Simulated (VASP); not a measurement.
# ZnSe (Stilleite): the band gap up a ladder of functionals, part 6 of 6

Aim: the band gap of ZnSe (Stilleite) at many levels of theory on one cell, with the cost of each. LASPH is on for some levels and off for others; the table marks which. The start is a cell from a database of measured crystal structures.

VASP 6.6.1, plane waves and PAW; the level of theory is named at each step.

So far, least gap on mesh and path (eV): step 2 (bands, level LDA, k 4×4×4) 1.05; step 8 (bands, level HSE06, k 4×4×4) 2.45; step 10 (bands, level r2SCAN-EpsX, k 4×4×4) 2.68; step 11 (bands, level PBE-EpsX, k 4×4×4) 2.21; step 12 (bands, level HSE03, k 4×4×4) 2.23.

## Step 13: Bands with HSEsol, k 4×4×4

This step: HSEsol; plane waves and PAW (Zn, Se) (VASP 6.6.1).

HSEsol is the screened hybrid built on PBEsol.

INCAR reads:

```
SYSTEM = ZnSe
PREC = Accurate
ENCUT = 400
EDIFF = 1E-06
NELM = 100
ISMEAR = 0
SIGMA = 0.02
LREAL = .FALSE.
ALGO = Normal
LHFCALC = .TRUE.
AEXX = 0.25
GGA = PS
HFSCREEN = 0.2
LASPH = .TRUE.
NBANDS = 15
PRECFOCK = Fast
LORBIT = 11
LWAVE = .FALSE.
LCHARG = .FALSE.
KPAR = 4
```

POSCAR reads:

```
ZnSe
1.0
    0.0000000000      2.8338000000      2.8338000000
    2.8338000000      0.0000000000      2.8338000000
    2.8338000000      2.8338000000      0.0000000000
Zn Se
1 1
Direct
    0.0000000000      0.0000000000      0.0000000000
    0.2500000000      0.2500000000      0.2500000000
```

KPOINTS reads:

```
Automatic mesh
0
Gamma
4 4 4
0 0 0
```

KPOINTS_OPT reads:

```
Line mode
6
Line-mode
Reciprocal
  0.00000000   0.00000000   0.00000000 GAMMA
  0.50000000   0.00000000   0.50000000 X

  0.50000000   0.00000000   0.50000000 X
  0.50000000   0.25000000   0.75000000 W

  0.50000000   0.25000000   0.75000000 W
  0.37500000   0.37500000   0.75000000 K

  0.37500000   0.37500000   0.75000000 K
  0.00000000   0.00000000   0.00000000 GAMMA

  0.00000000   0.00000000   0.00000000 GAMMA
  0.50000000   0.50000000   0.50000000 L

  0.50000000   0.50000000   0.50000000 L
  0.62500000   0.25000000   0.62500000 U

  0.62500000   0.25000000   0.62500000 U
  0.50000000   0.25000000   0.75000000 W

  0.50000000   0.25000000   0.75000000 W
  0.50000000   0.50000000   0.50000000 L

  0.50000000   0.50000000   0.50000000 L
  0.37500000   0.37500000   0.75000000 K

  0.62500000   0.25000000   0.62500000 U
  0.50000000   0.00000000   0.50000000 X
```

PAW data sets: Zn and Se (PBE family, release 64).

Run with:

```sh
mpirun -np 4 vasp_std
```

Numbers of over 12 decimals in the logs are rounded to 6 here.

The program printed:

```text
[banner, memory and clock lines left out]
running    4 mpi-ranks, on    1 nodes
[...]
[... a notice as in an earlier step ...]

 LDA part: xc-table for (Slater+PW92), standard interpolation
 found WAVECAR, reading the header
 POSCAR, INCAR and KPOINTS ok, starting setup
[...]
reading WAVECAR
 the WAVECAR file was read successfully
 initial charge from wavefunction
 entering main loop
       N       E                     dE             d eps       ncg     rms          rms(c)
DAV:   1    -0.789908053520E+01   -0.78991E+01   -0.51582E-01   337   0.210E+01    0.181E+00
DAV:   2    -0.788848468717E+01    0.10596E-01   -0.14256E-01   282   0.724E+00    0.966E-01
DAV:   3    -0.788907284297E+01   -0.58816E-03   -0.12945E-02   289   0.171E+00    0.592E-01
DAV:   4    -0.788890251704E+01    0.17033E-03   -0.96736E-04   254   0.371E-01    0.334E-01
[...]
DAV:   8    -0.788878196856E+01    0.33623E-05   -0.11614E-06   219   0.856E-03    0.301E-02
DAV:   9    -0.788878075609E+01    0.12125E-05   -0.41977E-07   141   0.488E-03    0.164E-02
DAV:  10    -0.788878031289E+01    0.44321E-06   -0.18361E-07   141   0.326E-03
   1 F= -.78887803E+01 E0= -.78887803E+01  d E =-.151528E-29
 Start KPOINTS_OPT (optional k-point list driver)
k-point batch [1-8\60]
       N       E                     dE             ncg
DAV:   1    -0.987004405066E+01   -0.29153E+04      240
DAV:   2    -0.782687362918E+03   -0.77282E+03      268
DAV:   3    -0.834968596778E+03   -0.52281E+02      275
DAV:   4    -0.835747644816E+03   -0.77905E+00      303
DAV:   5    -0.835752578172E+03   -0.49334E-02      317
DAV:   6    -0.835752612092E+03   -0.33920E-04      317
DAV:   7    -0.835752612415E+03   -0.32294E-06      246
[...]
k-point batch [57-60\60]
       N       E                     dE             ncg
DAV:   1     0.205607816509E+04   -0.24630E+04      120
DAV:   2     0.167152983996E+04   -0.38455E+03      134
DAV:   3     0.164719797430E+04   -0.24332E+02      148
DAV:   4     0.164684572274E+04   -0.35225E+00      155
DAV:   5     0.164684358101E+04   -0.21417E-02      169
DAV:   6     0.164684356785E+04   -0.13157E-04      169
DAV:   7     0.164684356774E+04   -0.10945E-06      123
```

Wall time 1.8 min (4 MPI ranks of Intel Xeon Platinum 8488C (Sapphire Rapids), shared host); peak memory 0.96 GiB.

From OUTCAR (step 13):

```text
 POSITION                                       TOTAL-FORCE (eV/Angst)
 -----------------------------------------------------------------------------------
      0.00000      0.00000      0.00000         0.000000      0.000000      0.000000
      1.41690      1.41690      1.41690        -0.000000     -0.000000     -0.000000
 -----------------------------------------------------------------------------------
    total drift:                                0.000119      0.000116      0.000053

  FREE ENERGIE OF THE ION-ELECTRON SYSTEM (eV)
  ---------------------------------------------------
  free  energy   TOTEN  =        -7.8887803129 eV

  energy  without entropy=       -7.8887803129  energy(sigma->0) =       -7.88878031

[... 2 parts as in an earlier step ...]

[... 1 further part left out ...]
[key lines of the parts left out:]
E-fermi :   1.0297
```

The electronic bands at the labelled points (eV, zero at the valence-band top; v1 is the highest filled band, c1 the lowest empty one):

```
          point     v4     v3     v2     v1    c1    c2     c3     c4
              Γ  -7.89   0.00   0.00   0.00  2.30  6.89   6.89   6.89
0.40 of the way  -7.87  -2.38  -0.97  -0.97  4.72  5.35   8.53   8.53
              X  -7.66  -5.18  -2.33  -2.33  3.75  4.43  12.08  12.75
0.40 of the way  -7.62  -5.12  -2.57  -2.51  4.37  5.03  11.00  11.10
              W  -7.54  -4.97  -3.03  -2.81  6.35  6.85   8.13   8.68
0.60 of the way  -7.57  -5.01  -3.27  -2.19  5.00  6.73   9.33   9.76
              K  -7.58  -5.03  -3.33  -1.91  4.48  6.70  10.20  10.57
0.60 of the way  -7.88  -2.88  -1.28  -0.32  4.49  6.67   7.53   7.88
              Γ  -7.89   0.00   0.00   0.00  2.30  6.89   6.89   6.89
0.40 of the way  -7.89  -2.50  -0.36  -0.36  3.72  7.15   7.44   7.44
              L  -7.70  -5.59  -0.92  -0.92  3.56  7.44   7.44   9.61
0.40 of the way  -7.67  -5.40  -1.97  -1.20  4.59  6.82   8.16   9.73
              U  -7.58  -5.03  -3.33  -1.91  4.48  6.70  10.20  10.57
0.40 of the way  -7.57  -5.01  -3.27  -2.19  5.00  6.73   9.33   9.76
              W  -7.54  -4.97  -3.03  -2.81  6.35  6.85   8.13   8.68
0.60 of the way  -7.66  -5.34  -2.17  -1.33  4.91  6.60   8.40   9.72
              L  -7.70  -5.59  -0.92  -0.92  3.56  7.44   7.44   9.61
0.40 of the way  -7.67  -5.40  -1.97  -1.20  4.59  6.82   8.16   9.73
              K  -7.58  -5.03  -3.33  -1.91  4.48  6.70  10.20  10.57
      jump to U  -7.58  -5.03  -3.33  -1.91  4.48  6.70  10.20  10.57
0.40 of the way  -7.61  -5.11  -2.88  -2.17  4.15  5.32  11.05  11.64
              X  -7.66  -5.18  -2.33  -2.33  3.75  4.43  12.08  12.75
```

Of the projections kept (Zn, Se), the largest for each band there; the rest of the weight can lie on other orbitals:

```csv
point,v4,v3,v2,v1,c1,c2,c3,c4
Γ,Zn 1.00,Se 0.81,Se 0.81,Se 0.81,Zn 0.53,Zn 0.73,Zn 0.73,Zn 0.72
X,Zn 0.96,Zn 0.55,Se 0.77,Se 0.77,Zn 0.63,Zn 0.67,Se 0.79,Zn 0.52
W,Zn 0.96,Zn 0.51,Se 0.71,Se 0.75,Se 0.70,Se 0.52,Zn 0.66,Zn 0.51
K,Zn 0.96,Zn 0.51,Se 0.72,Se 0.76,Zn 0.65,Se 0.57,Se 0.67,Se 0.52
Γ,Zn 1.00,Se 0.81,Se 0.81,Se 0.81,Zn 0.53,Zn 0.72,Zn 0.73,Zn 0.72
L,Zn 0.98,Se 0.58,Se 0.78,Se 0.78,Zn 0.65,Zn 0.64,Zn 0.64,Se 0.77
```

The electronic bands as a text plot (rows in eV, shown from -8.0 to 6.9 only):

```
    6.6 |+++         +++++    +++++++       +  ++++++++   +  +
    6.0 |           +++                          + ++         +
    5.3 |   +++     +  +  ++++
    4.7 |   ++++++++    ++    ++            +++++    ++   ++++ ++
    4.1 |      ++ ++                       +           + +    +++
    3.5 | ++     +              +    ++++++             +
    2.9 |                          ++
    2.2 |+                       ++
    1.6 |
    1.0 |
    0.4 |
   -0.2 |***                  ********
   -0.9 | ***               **     ** ******           ***
   -1.5 |    **           **  ***          ****      *** ****
   -2.1 |   *  ****     **  **              *  **  ****   *  ****
   -2.7 |          *****      **     *       *   ** *      *   *
   -3.3 |             ******                  **** *        ***
   -4.0 |    **             **        **
   -4.6 |      **         **
   -5.2 |        *********              *   ***********   *******
   -5.8 |                                ***           ***
   -6.4 |
   -7.1 |
   -7.7 |********************************************************
         Γ       X    W  K        Γ      L     U  W     L   K|U X
```

The gap is 2.30 eV, direct at Γ. Against LDA that is +1.26 eV; this run took 9.5 times the core time, on fewer points of the path.

## Step 14: Bands with PBE + SOC

This step: PBE, spin-orbit coupling; plane waves and PAW (Zn, Se) (VASP 6.6.1).

Spin-orbit coupling needs spinors and the noncollinear program, where each band holds one electron.

INCAR reads:

```
SYSTEM = ZnSe
PREC = Accurate
ENCUT = 400
EDIFF = 1E-06
NELM = 100
ISMEAR = 0
SIGMA = 0.02
LREAL = .FALSE.
ALGO = Normal
GGA = PE
LNONCOLLINEAR = .TRUE.
MAGMOM = 0 0 0 0 0 0
NBANDS = 30
GGA_COMPAT = .FALSE.
LASPH = .TRUE.
LSORBIT = .TRUE.
LORBIT = 11
LWAVE = .FALSE.
LCHARG = .FALSE.
KPAR = 4
```

POSCAR is that of step 13.

KPOINTS reads:

```
Automatic mesh
0
Gamma
6 6 6
0 0 0
```

Changes to KPOINTS_OPT since step 13:

```diff
@@ -1,3 +1,3 @@
 Line mode
-6
+16
 Line-mode
```

Run with:

```sh
mpirun -np 4 vasp_ncl
```

The program printed:

```text
[... set-up lines as in an earlier step ...]
 entering main loop
       N       E                     dE             d eps       ncg     rms          rms(c)
DAV:   1     0.110262664195E+03    0.11026E+03   -0.70229E+03  1320   0.115E+03
DAV:   2     0.441569924245E+01   -0.10585E+03   -0.99760E+02  1338   0.283E+02
DAV:   3    -0.613354293921E+01   -0.10549E+02   -0.10431E+02  1552   0.903E+01
DAV:   4    -0.632584216368E+01   -0.19230E+00   -0.19209E+00  1508   0.129E+01
[...]
DAV:  12    -0.603607705672E+01   -0.49875E-05   -0.21813E-05  1494   0.936E-02    0.394E-03
DAV:  13    -0.603607833203E+01   -0.12753E-05   -0.51697E-06  1512   0.171E-02    0.299E-03
DAV:  14    -0.603607824761E+01    0.84420E-07   -0.53891E-07  1146   0.122E-02
   1 F= -.60360782E+01 E0= -.60360782E+01  d E =-.350759E-20  mag=     0.0000    -0.0000    -0.0000
 Start KPOINTS_OPT (optional k-point list driver)
k-point batch [1-22\160]
       N       E                     dE             ncg
DAV:   1     0.955396874658E+03   -0.63256E+04     1328
DAV:   2    -0.134471564667E+04   -0.23001E+04     1326
DAV:   3    -0.157064174285E+04   -0.22593E+03     1602
DAV:   4    -0.157453821919E+04   -0.38965E+01     1544
DAV:   5    -0.157455626319E+04   -0.18044E-01     1584
DAV:   6    -0.157455640940E+04   -0.14622E-03     1572
DAV:   7    -0.157455641111E+04   -0.17082E-05     1400
DAV:   8    -0.157455641119E+04   -0.76228E-07     1204
[...]
k-point batch [155-160\160]
       N       E                     dE             ncg
DAV:   1     0.883825507263E+04   -0.30484E+04      360
DAV:   2     0.821303964118E+04   -0.62522E+03      360
DAV:   3     0.815100202252E+04   -0.62038E+02      454
DAV:   4     0.815004579721E+04   -0.95623E+00      432
DAV:   5     0.815004172628E+04   -0.40709E-02      472
DAV:   6     0.815004169442E+04   -0.31863E-04      440
DAV:   7     0.815004169408E+04   -0.33736E-06      416
```

Wall time 50 s (4 MPI ranks); peak memory 1 GiB; 3.1 min of CPU time.

Parts of OUTCAR (step 14):

```text
  Total        0.6066280      0.6066280      0.6066280      0.0000000      0.0000000      0.0000000
  in kB       21.3547960     21.3547960     21.3547960      0.0000000      0.0000000      0.0000000
  external PRESSURE =      21.3547960 kB  Pullay stress =       0.0000000 kB

 POSITION                                       TOTAL-FORCE (eV/Angst)
 -----------------------------------------------------------------------------------
      0.00000      0.00000      0.00000         0.000000      0.000000      0.000000
      1.41690      1.41690      1.41690        -0.000000     -0.000000     -0.000000
 -----------------------------------------------------------------------------------
    total drift:                                0.000001      0.000001      0.000001

  FREE ENERGIE OF THE ION-ELECTRON SYSTEM (eV)
  ---------------------------------------------------
  free  energy   TOTEN  =        -6.0360782476 eV

  energy  without entropy=       -6.0360782476  energy(sigma->0) =       -6.03607825

 magnetization (x)
# of ion       s       p       d       tot
------------------------------------------
    1        0.000  -0.000   0.000   0.000
    2       -0.000   0.000   0.000  -0.000
--------------------------------------------------
tot          0.000  -0.000   0.000   0.000

 magnetization (y)
# of ion       s       p       d       tot
------------------------------------------
    1        0.000   0.000   0.000   0.000
    2        0.000   0.000  -0.000  -0.000
--------------------------------------------------
tot          0.000   0.000   0.000   0.000

 magnetization (z)
# of ion       s       p       d       tot
------------------------------------------
    1        0.000  -0.000   0.000   0.000
    2        0.000  -0.000  -0.000  -0.000
--------------------------------------------------
tot          0.000  -0.000   0.000   0.000

[... 1 part as in an earlier step ...]

[... 2 further parts left out ...]
[key lines of the parts left out:]
E-fermi :   1.8657
```

LASPH is switched on together with spin-orbit coupling, so the change from the scalar run holds both.

The electronic bands at the labelled points (eV, zero at the valence-band top; v1 is the highest filled band, c1 the lowest empty one):

| point | v4 | v3 | v2 | v1 | c1 | c2 | c3 | c4 |
| --- | --- | --- | --- | --- | --- | --- | --- | --- |
| Γ | 0.00 | 0.00 | 0.00 | 0.00 | 1.16 | 1.16 | 5.57 | 5.57 |
| 0.47 of the way | -1.36 | -1.36 | -1.17 | -1.17 | 3.77 | 3.77 | 3.98 | 3.98 |
| X | -2.40 | -2.40 | -2.23 | -2.23 | 2.85 | 2.85 | 3.33 | 3.33 |
| 0.47 of the way | -2.69 | -2.59 | -2.49 | -2.48 | 3.63 | 3.65 | 4.02 | 4.10 |
| W | -3.00 | -2.83 | -2.77 | -2.76 | 5.26 | 5.35 | 5.44 | 5.51 |
| 0.53 of the way | -3.19 | -3.08 | -2.27 | -2.23 | 4.09 | 4.13 | 5.44 | 5.55 |
| K | -3.28 | -3.16 | -1.92 | -1.92 | 3.45 | 3.46 | 5.42 | 5.52 |
| 0.53 of the way | -1.74 | -1.66 | -0.55 | -0.54 | 3.51 | 3.58 | 5.68 | 5.75 |
| Γ | 0.00 | 0.00 | 0.00 | 0.00 | 1.16 | 1.16 | 5.57 | 5.57 |
| 0.47 of the way | -0.67 | -0.67 | -0.45 | -0.43 | 2.61 | 2.61 | 6.22 | 6.22 |
| L | -1.11 | -1.11 | -0.88 | -0.88 | 2.41 | 2.41 | 6.22 | 6.22 |
| 0.47 of the way | -2.27 | -2.20 | -1.32 | -1.32 | 3.56 | 3.60 | 5.68 | 5.71 |
| U | -3.28 | -3.16 | -1.92 | -1.92 | 3.45 | 3.46 | 5.42 | 5.52 |
| 0.47 of the way | -3.19 | -3.08 | -2.27 | -2.23 | 4.09 | 4.13 | 5.44 | 5.55 |
| W | -3.00 | -2.83 | -2.77 | -2.76 | 5.26 | 5.35 | 5.44 | 5.51 |
| 0.53 of the way | -2.47 | -2.39 | -1.53 | -1.49 | 3.94 | 4.00 | 5.45 | 5.45 |
| L | -1.11 | -1.11 | -0.88 | -0.88 | 2.41 | 2.41 | 6.22 | 6.22 |
| 0.47 of the way | -2.27 | -2.20 | -1.32 | -1.32 | 3.56 | 3.60 | 5.68 | 5.71 |
| K | -3.28 | -3.16 | -1.92 | -1.92 | 3.45 | 3.46 | 5.42 | 5.52 |
| jump to U | -3.28 | -3.16 | -1.92 | -1.92 | 3.45 | 3.46 | 5.42 | 5.52 |
| 0.47 of the way | -2.78 | -2.71 | -2.19 | -2.18 | 3.14 | 3.15 | 3.98 | 4.04 |
| X | -2.40 | -2.40 | -2.23 | -2.23 | 2.85 | 2.85 | 3.33 | 3.33 |

Of the projections kept (Zn, Se), the largest for each band there; the rest of the weight can lie on other orbitals:

```csv
point,v4,v3,v2,v1,c1,c2,c3,c4
Γ,Se 0.79,Se 0.79,Se 0.79,Se 0.79,Zn 0.56,Zn 0.56,Zn 0.74,Zn 0.74
X,Se 0.75,Se 0.75,Se 0.74,Se 0.74,Zn 0.65,Zn 0.65,Zn 0.65,Zn 0.65
W,Se 0.66,Se 0.66,Se 0.74,Se 0.71,Se 0.58,Se 0.69,Se 0.60,Se 0.54
K,Se 0.67,Se 0.68,Se 0.74,Se 0.74,Zn 0.64,Zn 0.64,Se 0.58,Se 0.58
Γ,Se 0.79,Se 0.79,Se 0.79,Se 0.79,Zn 0.56,Zn 0.56,Zn 0.74,Zn 0.74
L,Se 0.75,Se 0.75,Se 0.76,Se 0.76,Zn 0.65,Zn 0.65,Zn 0.65,Zn 0.65
```

The gap is 1.16 eV, direct at Γ. Against PBE that is -0.11 eV, on another mesh; this run took 4.2 times the core time.

## Step 15: The ladder as a table

This step: ladder of functionals on one cell; plane waves and PAW (VASP 6.6.1).

This step runs nothing: it gathers the runs above.

A gap of 0 means none; cost is the wall time of each run, as given at its step, times its ranks, without the set-up around it; LASPH differs between rows, which moves results and costs too. Results by level, by row:

```
      level  gap (eV)  least direct gap (eV)  pressure (GPa)  cost (core minutes)  LASPH
        LDA     1.046                  1.046           -2.92                0.747    off
        PBE     1.276                  1.276            2.47                0.787    off
     r2SCAN     1.855                  1.855               0                 2.67     on
     TB-mBJ     2.797                  2.797               -                 1.53     on
       SCAN     1.759                  1.759           -0.69                  2.6     on
      HSE06     2.446                  2.446               -                 7.47     on
r2SCAN-EpsX     2.679                  2.679               -                 7.93     on
   PBE-EpsX     2.208                  2.208               -                 6.67     on
      HSE03     2.232                  2.232               -                  7.2     on
     HSEsol     2.303                  2.303               -                 7.07     on
  PBE + SOC     1.163                  1.163            2.14                 3.33     on
```

## Step 16: Results

```
gap, LDA         : 1.05 eV
gap, PBE         : 1.28 eV
gap, r2SCAN      : 1.86 eV
gap, TB-mBJ      : 2.80 eV
gap, SCAN        : 1.76 eV
gap, HSE06       : 2.45 eV
gap, r2SCAN-EpsX : 2.68 eV
gap, PBE-EpsX    : 2.21 eV
gap, HSE03       : 2.23 eV
gap, HSEsol      : 2.30 eV
gap, PBE + SOC   : 1.16 eV
```

In words: For ZnSe (Stilleite), without spin-orbit coupling, the functional decides between a gap of 1.05 eV (LDA) and 2.80 eV (TB-mBJ), while across these levels the cost spans a factor of 11. HSE06 moves the gap by +1.17 eV from PBE, at about 9.5 times the core time, though on fewer points of the path. On r2SCAN the gap grows with the share of exact exchange: 1.86 eV at none, 2.68 eV at 0.13. Spin-orbit coupling changes the PBE gap by -0.11 eV (the two runs use different meshes). TB-mBJ lands +0.35 eV from HSE06 at 21 % of its cost. All levels use one geometry, and one mesh but for spin-orbit runs, kept coarse to afford the hybrids, so no gap here is fully converged. Costs come from a shared host, and the hybrids use PRECFOCK = Fast. These are single-particle gaps of a static lattice, without excitons or temperature. LASPH is on for some levels and off for others, so differences between them are not the functional's alone. The spin-orbit shifts include the switch to LASPH.

[Lines on the potential files, build, host, timing and source positions are cut from VASP's logs without a mark.]

[Logs are printed without paths, hosts, clocks, repeated set-up lines and the standing remarks that a program may print on its own settings, such as how far it seeks lower states.]

[Hosts, paths, dates, database ids (printed as entryN), source tags and the programs' standing remarks are cut or masked in the printed files.]

[A measured line is paired with the nearest computed mode of its activity, which favours agreement.]

[In band tables of VASP the shares of atoms and orbitals are scaled to a sum of 1 inside the atoms' spheres.]
